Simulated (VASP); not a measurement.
Input of a VASP 6.6.1 run:

Contents of run.py:

```python
from ase.calculators.vasp import Vasp
from ase.eos import EquationOfState
from ase.io import Trajectory
from ase.io import read
from ase.units import GPa

atoms = read('TmI2.cif')
atoms.set_initial_magnetic_moments([[2.0, 0.0, 0.0], [0.0, 0.0, 0.0], [0.0, 0.0, 0.0]])
calc = Vasp(
    directory='calc',
    xc='pbe',
    pp='PBE',
    setups='recommended',
    prec='Accurate',
    encut=520,
    ediff=1e-06,
    ismear=0,
    sigma=0.05,
    lreal=False,
    lasph=True,
    nelm=150,
    algo='Normal',
    isif=2,
    lwave=False,
    lcharg=False,
    lnoncollinear=True,
    lorbit=11,
    lsorbit=True,
    gga_compat=False,
    lorbmom=True,
    lmaxmix=6,
    ldautype=2,
    ldauprint=1,
    ivdw=1,
    ldau_luj={'Tm': {'L': 3, 'U': 8, 'J': 0.5}},
    kpts=[6, 6, 3],
    gamma=True,
)
atoms.calc = calc
cell = atoms.cell.copy()
volumes, energies = [], []
traj = Trajectory('eos.traj', 'w')
for x in [0.94, 0.96, 0.98, 1.0, 1.02, 1.04, 1.06]:
    atoms.set_cell(cell * x ** (1 / 3), scale_atoms=True)
    volumes.append(atoms.get_volume())
    energies.append(atoms.get_potential_energy())
    traj.write(atoms)
    print(f'{x:5.2f} {volumes[-1]:12.5f} {energies[-1]:14.6f}')

v0, e0, B = EquationOfState(volumes, energies, eos='sj').fit()
print(f'V0 = {v0:.4f} A^3, E0 = {e0:.6f} eV, B = {B / GPa:.2f} GPa')
```

TmI2.cif

```cif
data_TmI2
_cell_length_a 4.09015006
_cell_length_b 4.09015006
_cell_length_c 7.60926633
_cell_angle_alpha 90.00000000
_cell_angle_beta 90.00000000
_cell_angle_gamma 120.00000000
_space_group_name_H-M_alt 'P1'
_space_group_name_Hall 'P 1'
_space_group_IT_number 1
loop_
_space_group_symop_operation_xyz
'x,y,z'
loop_
_atom_site_label
_atom_site_type_symbol
_atom_site_symmetry_multiplicity
_atom_site_Wyckoff_symbol
_atom_site_fract_x
_atom_site_fract_y
_atom_site_fract_z
_atom_site_occupancy
Tm1 Tm 1 a 0.0000000000 0.0000000000 0.0000000000 1
I1 I 1 a 0.3333333333 0.6666666667 0.2492438400 1
I2 I 1 a 0.6666666667 0.3333333333 0.7507561600 1
```

Potentials or basis: VASP PAW PBE potentials, release 64 (Tm_3, I), 4f in core.

Command:

```bash
$ python run.py
```

Problem. Estimate the equilibrium volume.

Solution. 34.18 Å³/atom (rough: see the caveat).

Problem. Predict the bulk modulus at fixed shape and positions.

Solution. 50 GPa (rough).

Energy against volume, from the lowest point:
```tsv
volume (Å³/atom)	energy (meV/atom)
34.543	0.00
35.278	4.52
36.013	12.89
36.748	24.58
37.483	39.16
38.218	56.26
38.953	75.21
```

Caveat: the magnetic or orbital state may not be the lowest; the minimum lies near or beyond the end of the volumes run; U is put on an f shell that these potentials keep in the core, so it has next to no effect; the cell was scaled at fixed shape and fractional positions, which overstates the stiffness of a crystal with free parameters, most of all of layers and chains. The state reached can hang on the start; a lower one may exist.

Time and hardware: the PBE+D2+U equation of state with spin-orbit coupling behind this (3 atoms in its input) needed 36 min (wall time) on one MPI rank of Intel Xeon Platinum 8488C (Sapphire Rapids). The host was shared, so the time is rough.
